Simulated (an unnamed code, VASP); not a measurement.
# CuF2 (CuF2 monolayer): VASP beside the unnamed code, part 2 of 2

One calculation is typed for both programs; each brings its own data sets. How far apart do they land? The cell is taken from a series of runs on this material, whose earlier steps may have relaxed, scaled, displaced or heated it; both programs get it as it stands.

VASP 6.6.1 and the unnamed code.

So far: Set-up; the unnamed code: single point, r2SCAN, DFT+U.

## (3) VASP: single point, r2SCAN, DFT+U

Level of this step: r2SCAN, DFT+U (Cu d 3.9 eV), spin-polarised from a ferrimagnetic start; plane waves and PAW (Cu, F) (VASP).

The same cell, functional, mesh and smearing now go to VASP, with its own data sets.

Lines of VASP's logs that name or quote its potential files are left out.

INCAR reads:

```
SYSTEM = CuF2
PREC = Accurate
ENCUT = 580
EDIFF = 1E-06
NELM = 200
ISMEAR = -1
SIGMA = 0.03
LREAL = .FALSE.
ALGO = Normal
METAGGA = R2SCAN
LASPH = .TRUE.
NBANDS = 52
ISPIN = 2
MAGMOM = 0.79 0.79 -0.78 0.07 0.07 -0.07 0.09 0 0
LDAU = .TRUE.
LDAUTYPE = 2
LDAUL = 2 -1
LDAUU = 3.9 0
LDAUJ = 0 0
LDAUPRINT = 1
LMAXMIX = 4
LORBIT = 11
LWAVE = .FALSE.
LCHARG = .FALSE.
ISIF = 2
GGA_COMPAT = .FALSE.
LMIXTAU = .TRUE.
KPAR = 2
```

POSCAR reads:

```
CuF2
1.0
    3.5088301200      0.0000000000      0.0000000000
    0.0000000000     11.1983940000      0.0000000000
    0.0000000000      0.0000000000     15.0000000000
Cu F
3 6
Direct
    0.0000000000      1.0000000000      0.5000000000
    0.0000000000      0.3333333333      0.5000000000
    0.0000000000      0.6666666667      0.5000000000
    0.5000000000      1.0000000000      0.5000000000
    0.5000000000      0.3333333333      0.5000000000
    0.5000000000      0.6666666667      0.5000000000
    0.0000000000      0.1666666667      0.5000000000
    0.0000000000      0.5000000000      0.5000000000
    0.0000000000      0.8333333333      0.5000000000
```

KPOINTS reads:

```
Automatic mesh
0
Gamma
7 3 1
0 0 0
```

Potentials, in the order of the species: Cu and F (PBE family, release 64).

Launch:

```sh
$ mpirun -np 2 vasp_std
```

Numbers of over 12 decimals in the logs are rounded to 6 here.

Log:

```text
[banner, memory and clock lines left out]
running    2 mpi-ranks, on    1 nodes
 distrk:  each k-point on    1 cores,    2 groups
 distr:  one band on    1 cores,    1 groups

 POSCAR found type information on POSCAR CuF
 POSCAR found :  2 types and       9 ions
|                                                                             |
|               ----> ADVICE to this user running VASP <----                  |
|                                                                             |
|     You enforced a specific xc type in the INCAR file but a different       |
|     [... a line on the potential file left out ...]
|     I HOPE YOU KNOW WHAT YOU ARE DOING!                                     |
|                                                                             |

 LDA part: xc-table for (None), standard interpolation
 POSCAR, INCAR and KPOINTS ok, starting setup
 FFT: planning ... GRIDC
 FFT: planning ... GRID_SOFT
 FFT: planning ... GRID
 WAVECAR not read
 entering main loop
       N       E                     dE             d eps       ncg     rms          rms(c)
DAV:   1     0.858641913846E+03    0.85864E+03   -0.30232E+04  1664   0.129E+03
DAV:   2     0.101382417750E+03   -0.75726E+03   -0.67561E+03  2040   0.330E+02
DAV:   3    -0.770794658469E+02   -0.17846E+03   -0.17557E+03  2312   0.194E+02
DAV:   4    -0.873258248149E+02   -0.10246E+02   -0.10223E+02  2260   0.623E+01
DAV:   5    -0.874809569302E+02   -0.15513E+00   -0.15492E+00  2356   0.810E+00    0.178E+01
DAV:   6    -0.725549676384E+02    0.14926E+02   -0.50603E+01  2632   0.108E+02    0.660E+00
DAV:   7    -0.653645525703E+02    0.71904E+01   -0.85013E+00  2576   0.267E+01    0.420E+00
DAV:   8    -0.681580461775E+02   -0.27935E+01   -0.10365E+00  2272   0.194E+01    0.262E+00
DAV:   9    -0.638139982531E+02    0.43440E+01   -0.14505E+00  2300   0.167E+01    0.151E+00
DAV:  10    -0.636536430304E+02    0.16036E+00   -0.32013E-01  2328   0.542E+00    0.702E-01
DAV:  11    -0.636672643862E+02   -0.13621E-01   -0.70072E-02  2204   0.336E+00    0.232E-01
DAV:  12    -0.633509992778E+02    0.31627E+00   -0.34479E-02  2080   0.168E+00    0.142E-01
DAV:  13    -0.628305726876E+02    0.52043E+00   -0.14534E-01  1768   0.279E+00    0.141E-01
DAV:  14    -0.628070857259E+02    0.23487E-01   -0.12503E-01  1748   0.246E+00    0.173E-01
[...]
DAV:  31    -0.628279946377E+02   -0.40869E-03   -0.57892E-05  1664   0.620E-02    0.245E-03
DAV:  32    -0.628280444827E+02   -0.49845E-04   -0.65115E-06  1568   0.223E-02    0.208E-03
DAV:  33    -0.628282048949E+02   -0.16041E-03   -0.35568E-05  1680   0.485E-02    0.156E-03
DAV:  34    -0.628284167408E+02   -0.21185E-03   -0.38421E-05  1664   0.475E-02    0.168E-03
DAV:  35    -0.628284099484E+02    0.67924E-05   -0.98096E-06  1592   0.285E-02    0.117E-03
DAV:  36    -0.628284163217E+02   -0.63734E-05   -0.45886E-06  1536   0.180E-02    0.665E-04
DAV:  37    -0.628284186256E+02   -0.23039E-05   -0.42173E-06  1536   0.176E-02    0.325E-04
DAV:  38    -0.628284194276E+02   -0.80201E-06   -0.50885E-06  1536   0.193E-02
   1 F= -.62828419E+02 E0= -.62828419E+02  d E =-.134358E-10  mag=     1.0000
```

Parts of OUTCAR (step 3):

```text
ion  position               nearest neighbor table
   1  0.000  0.000  0.500-   4 1.75   4 1.75   9 1.87   7 1.87
   2  0.000  0.333  0.500-   5 1.75   5 1.75   7 1.87   8 1.87
   3  0.000  0.667  0.500-   6 1.75   6 1.75   9 1.87   8 1.87
   4  0.500  0.000  0.500-   1 1.75   1 1.75
   5  0.500  0.333  0.500-   2 1.75   2 1.75
   6  0.500  0.667  0.500-   3 1.75   3 1.75
   7  0.000  0.167  0.500-   2 1.87   1 1.87
   8  0.000  0.500  0.500-   2 1.87   3 1.87
   9  0.000  0.833  0.500-   3 1.87   1 1.87

  LATTYP: Found a simple orthorhombic cell.
 ALAT       =     3.5088301200
 B/A-ratio  =     3.1914893617
 C/A-ratio  =     4.2749291037

 Subroutine GETGRP returns: Found  8 space group operations
 (whereof  8 operations were pure point group operations)

The static configuration has the point symmetry D_2h.

 Found      8 irreducible k-points:

   k-points           NKPTS =      8   k-points in BZ     NKDIM =      8   number of bands    NBANDS=     52

   dimension x,y,z NGX =    28 NGY =   90 NGZ =  120
   dimension x,y,z NGXF=    56 NGYF=  180 NGZF=  240

   ENCUT  =  580.0 eV  42.63 Ry    6.53 a.u.   6.89 21.99 29.46*2*pi/ulx,y,z

   NELECT =      75.0000    total number of electrons

 k-points in reciprocal lattice and weights: Automatic mesh
   0.00000000  0.00000000  0.00000000       0.048
   0.14285714  0.00000000  0.00000000       0.095
   0.28571429  0.00000000  0.00000000       0.095
   0.42857143  0.00000000  0.00000000       0.095
   0.00000000  0.33333333  0.00000000       0.095
   0.14285714  0.33333333  0.00000000       0.190
   0.28571429  0.33333333  0.00000000       0.190
   0.42857143  0.33333333  0.00000000       0.190

atom =   1  type =  1  l = 2

 onsite density matrix

spin component  1

  0.9921  0.0000  0.0000  0.0000  0.0000
  0.0000  0.9806  0.0000  0.0000  0.0000
  0.0000  0.0000  0.9667  0.0000 -0.0035
  0.0000  0.0000  0.0000  0.9851  0.0000
  0.0000  0.0000 -0.0035  0.0000  1.0500

spin component  2

  0.9920  0.0000  0.0000  0.0000  0.0000
  0.0000  0.9791  0.0000  0.0000  0.0000
  0.0000  0.0000  0.9572  0.0000  0.0163
  0.0000  0.0000  0.0000  0.9839  0.0000
  0.0000  0.0000  0.0163  0.0000  0.2338

 occupancies and eigenvectors

  o =  0.2334  v =  0.0000  0.0000  0.0000  0.0000  0.0000  0.0000  0.0000 -0.0225  0.0000  0.9997      0.0000  0.0000  0.0000  0.0000  0.0000  0.0000  0.0000  0.0000  0.0000  0.0000
  o =  0.9576  v =  0.0000  0.0000  0.0000  0.0000  0.0000  0.0000  0.0000 -0.9997  0.0000 -0.0225      0.0000  0.0000  0.0000  0.0000  0.0000  0.0000  0.0000  0.0000  0.0000  0.0000
  o =  0.9666  v =  0.0000  0.0000 -0.9991  0.0000 -0.0425  0.0000  0.0000  0.0000  0.0000  0.0000      0.0000  0.0000  0.0000  0.0000  0.0000  0.0000  0.0000  0.0000  0.0000  0.0000
  o =  0.9791  v =  0.0000  0.0000  0.0000  0.0000  0.0000  0.0000  1.0000  0.0000  0.0000  0.0000      0.0000  0.0000  0.0000  0.0000  0.0000  0.0000  0.0000  0.0000  0.0000  0.0000
  o =  0.9806  v =  0.0000  1.0000  0.0000  0.0000  0.0000  0.0000  0.0000  0.0000  0.0000  0.0000      0.0000  0.0000  0.0000  0.0000  0.0000  0.0000  0.0000  0.0000  0.0000  0.0000
  o =  0.9839  v =  0.0000  0.0000  0.0000  0.0000  0.0000  0.0000  0.0000  0.0000 -1.0000  0.0000      0.0000  0.0000  0.0000  0.0000  0.0000  0.0000  0.0000  0.0000  0.0000  0.0000
  o =  0.9851  v =  0.0000  0.0000  0.0000  1.0000  0.0000  0.0000  0.0000  0.0000  0.0000  0.0000      0.0000  0.0000  0.0000  0.0000  0.0000  0.0000  0.0000  0.0000  0.0000  0.0000
  o =  0.9920  v =  0.0000  0.0000  0.0000  0.0000  0.0000  1.0000  0.0000  0.0000  0.0000  0.0000      0.0000  0.0000  0.0000  0.0000  0.0000  0.0000  0.0000  0.0000  0.0000  0.0000
  o =  0.9921  v =  1.0000  0.0000  0.0000  0.0000  0.0000  0.0000  0.0000  0.0000  0.0000  0.0000      0.0000  0.0000  0.0000  0.0000  0.0000  0.0000  0.0000  0.0000  0.0000  0.0000
  o =  1.0502  v =  0.0000  0.0000 -0.0425  0.0000  0.9991  0.0000  0.0000  0.0000  0.0000  0.0000      0.0000  0.0000  0.0000  0.0000  0.0000  0.0000  0.0000  0.0000  0.0000  0.0000

atom =   2  type =  1  l = 2

 onsite density matrix

spin component  1

spin component  2

 occupancies and eigenvectors

  o =  0.2334  v =  0.0000  0.0000  0.0000  0.0000  0.0000  0.0000  0.0000 -0.0225  0.0000  0.9997      0.0000  0.0000  0.0000  0.0000  0.0000  0.0000  0.0000  0.0000  0.0000  0.0000
  o =  0.9576  v =  0.0000  0.0000  0.0000  0.0000  0.0000  0.0000  0.0000 -0.9997  0.0000 -0.0225      0.0000  0.0000  0.0000  0.0000  0.0000  0.0000  0.0000  0.0000  0.0000  0.0000
[...]
o =  0.9805  v =  0.0000  0.0000  0.0000  0.0000  0.0000  0.0000  1.0000  0.0000  0.0000  0.0000      0.0000  0.0000  0.0000  0.0000  0.0000  0.0000  0.0000  0.0000  0.0000  0.0000
  o =  0.9839  v =  0.0000  0.0000  0.0000 -1.0000  0.0000  0.0000  0.0000  0.0000  0.0000  0.0000      0.0000  0.0000  0.0000  0.0000  0.0000  0.0000  0.0000  0.0000  0.0000  0.0000
  o =  0.9851  v =  0.0000  0.0000  0.0000  0.0000  0.0000  0.0000  0.0000  0.0000 -1.0000 -0.0000      0.0000  0.0000  0.0000  0.0000  0.0000  0.0000  0.0000  0.0000  0.0000  0.0000
  o =  0.9919  v =  1.0000  0.0000  0.0000  0.0000  0.0000  0.0000  0.0000  0.0000  0.0000  0.0000      0.0000  0.0000  0.0000  0.0000  0.0000  0.0000  0.0000  0.0000  0.0000  0.0000
  o =  0.9921  v =  0.0000  0.0000  0.0000  0.0000  0.0000  1.0000  0.0000  0.0000  0.0000  0.0000      0.0000  0.0000  0.0000  0.0000  0.0000  0.0000  0.0000  0.0000  0.0000  0.0000
  o =  1.0458  v =  0.0000  0.0000  0.0000  0.0000  0.0000  0.0000  0.0000  0.0461  0.0000 -0.9989      0.0000  0.0000  0.0000  0.0000  0.0000  0.0000  0.0000  0.0000  0.0000  0.0000

 average (electrostatic) potential at core
       1 -81.2045       2 -81.2045       3 -81.1997       4 -87.8544       5 -87.8544
       6 -87.8915       7 -87.0385       8 -87.1532       9 -87.1532

 E-fermi :  -4.8179

 spin component 1
 k-point     1 :       0.0000    0.0000    0.0000
  band No.  band energies     occupation
    ...
     34      -7.3612      1.00000
     35      -7.1275      1.00000
     36      -6.9762      1.00000
     37      -6.9715      1.00000
     38      -6.9397      1.00000
     39      -2.8233      0.00000
     40      -0.2969      0.00000
     41       1.1069      0.00000
     42       1.2052      0.00000
     43       1.2555      0.00000
    ...

 k-point     2 :       0.1429    0.0000    0.0000
  band No.  band energies     occupation
    ...
     34      -7.1653      1.00000
     35      -7.1133      1.00000
     36      -7.0155      1.00000
     37      -6.9343      1.00000
     38      -6.7973      1.00000
     39      -2.4636      0.00000
     40       0.0829      0.00000
     41       1.3114      0.00000
     42       1.4743      0.00000
     43       1.5152      0.00000
    ...

 k-point     3 :       0.2857    0.0000    0.0000
  band No.  band energies     occupation
    ...
     34      -7.1687      1.00000
     35      -6.9790      1.00000
     36      -6.9743      1.00000
     37      -6.9231      1.00000
     38      -6.0113      1.00000
     39      -1.8255      0.00000
     40       1.0811      0.00000
     41       1.9021      0.00000
     42       2.2635      0.00000
     43       2.3048      0.00000
    ...

 k-point     4 :       0.4286    0.0000    0.0000
  band No.  band energies     occupation
    ...
     34      -6.9231      1.00000
     35      -6.9229      1.00000
     36      -6.7530      1.00000
     37      -6.5916      1.00000
     38      -5.4890      1.00000
     39      -1.4366      0.00000
     40       2.3933      0.00000
     41       2.7377      0.00000
     42       3.1382      0.00000
     43       3.1715      0.00000
    ...

 k-point     5 :       0.0000    0.3333    0.0000
  band No.  band energies     occupation
    ...
     34      -7.3393      1.00000
     35      -7.2935      1.00000
     36      -7.1352      1.00000
     37      -6.8761      1.00000
     38      -6.8416      1.00000
     39      -2.8188      0.00000
     40      -0.1077      0.00000
     41       0.4317      0.00000
     42       1.2159      0.00000
     43       1.5381      0.00000
    ...

 k-point     6 :       0.1429    0.3333    0.0000
  band No.  band energies     occupation
    ...
     34      -7.3115      1.00000
     35      -7.1856      1.00000
     36      -6.9496      1.00000
     37      -6.8719      1.00000
     38      -6.8363      1.00000
     39      -2.4607      0.00000
     40       0.2486      0.00000
     41       0.7381      0.00000
     42       1.4177      0.00000
     43       1.7306      0.00000
    ...

  Total       20.1458583      2.1751614     -0.2913305      0.0000000      0.0000000      0.0000000
  in kB       54.7629723      5.9127938     -0.7919307      0.0000000      0.0000000      0.0000000
  external PRESSURE =      19.9612785 kB  Pullay stress =       0.0000000 kB

  energy-cutoff  :      580.00
  volume of cell :      589.40
      direct lattice vectors                 reciprocal lattice vectors
     3.508830120  0.000000000  0.000000000     0.284995274  0.000000000  0.000000000
     0.000000000 11.198394000  0.000000000     0.000000000  0.089298519  0.000000000
     0.000000000  0.000000000 15.000000000     0.000000000  0.000000000  0.066666667

 POSITION                                       TOTAL-FORCE (eV/Angst)
 -----------------------------------------------------------------------------------
      0.00000      0.00000      7.50000         0.000000     -0.062124      0.000000
      0.00000      3.73280      7.50000         0.000000      0.062124      0.000000
      0.00000      7.46560      7.50000         0.000000      0.000000      0.000000
      1.75442      0.00000      7.50000         0.000000     -0.028415      0.000000
      1.75442      3.73280      7.50000         0.000000      0.028415      0.000000
      1.75442      7.46560      7.50000         0.000000      0.000000      0.000000
      0.00000      1.86640      7.50000         0.000000      0.000000      0.000000
      0.00000      5.59920      7.50000         0.000000     -0.013644      0.000000
      0.00000      9.33199      7.50000         0.000000      0.013644      0.000000
 -----------------------------------------------------------------------------------
    total drift:                                0.000000     -0.000002      0.000000

  FREE ENERGIE OF THE ION-ELECTRON SYSTEM (eV)
  ---------------------------------------------------
  free  energy   TOTEN  =       -62.8284194276 eV

  energy  without entropy=      -62.8284194276  energy(sigma->0) =      -62.82841943

 total charge
# of ion       s       p       d       tot
------------------------------------------
    1        0.364   0.452   9.099   9.915
    2        0.364   0.452   9.099   9.915
    3        0.365   0.451   9.103   9.918
    4        1.732   4.456   0.000   6.188
    5        1.732   4.456   0.000   6.188
    6        1.732   4.455   0.000   6.186
    7        1.731   4.413   0.000   6.144
    8        1.732   4.406   0.000   6.138
    9        1.732   4.406   0.000   6.138
--------------------------------------------------
tot         11.485  27.945  27.300  66.730

 magnetization (x)
# of ion       s       p       d       tot
------------------------------------------
    1        0.005   0.006   0.829   0.839
    2        0.005   0.006   0.829   0.839
    3       -0.000  -0.001  -0.816  -0.817
    4        0.006   0.059   0.000   0.065
    5        0.006   0.059   0.000   0.065
    6       -0.006  -0.056   0.000  -0.062
    7        0.006   0.074   0.000   0.080
    8        0.000   0.001   0.000   0.001
    9        0.000   0.001   0.000   0.001
--------------------------------------------------
tot          0.022   0.148   0.842   1.012

[... 6 further parts left out ...]
```

## (4) Side by side

Known differences besides the potentials themselves: VASP starts from the moments at which the unnamed code ended; U acts on the PAW sphere in VASP and on atomic orbitals in the unnamed code, so only states and trends compare; VASP keeps PBE cores, the unnamed code makes them for the functional; the data sets hold 99 valence electrons in the unnamed code (on its default PAW (the set named soft_2) files) and 75 in VASP; the cutoff is 500 eV in the unnamed code and 580 eV in VASP; site moments are counted in spheres of each program's own size. Total energies have different zeros and are not compared.

The two programs side by side:

```tsv
quantity	unnamed code	VASP	difference
gap on the k mesh (eV)	2.070	2.455	-0.385
total moment (μB)	1.00	1.00	0.00
moment on Cu1 (μB)	0.79	0.84	-0.05
moment on Cu2 (μB)	0.79	0.84	-0.05
moment on Cu3 (μB)	-0.78	-0.82	+0.04
moment on F7 (μB)	0.09	0.08	+0.01
moment on F4 (μB)	0.07	0.07	+0.01
moment on F5 (μB)	0.07	0.07	+0.01
moment on F6 (μB)	-0.07	-0.06	0.00
```

A gap on the mesh is an upper bound, since the band edges may lie between its points. Where the cell holds vacuum, a pressure given here is an average over it and none of the material.

## (5) What came out

| Item | Value |
| --- | --- |
| difference in gap on the k mesh (single point, r2SCAN, DFT+U) | -0.39 eV |

In words: The difference in gap on the k mesh is -0.39 eV (single point, r2SCAN, DFT+U). The data sets hold unlike numbers of valence electrons (99 in the unnamed code and 75 in VASP), so part of the differences may come from the potentials. What causes the difference of the single point, r2SCAN, DFT+U pair stays open here. How closely two codes agree says nothing of how well the functional describes the real material.

[Lines on the potential files, build, host, timing and source positions are cut from VASP's logs without a mark.]

[Logs are printed without paths, hosts, clocks, repeated set-up lines and the standing remarks that a program may print on its own settings, such as how far it seeks lower states.]

[Hosts, paths, dates, database ids (printed as entryN), source tags and the programs' standing remarks are cut or masked in the printed files.]

[VASP runs that did not converge can be left out without a line of their own.]
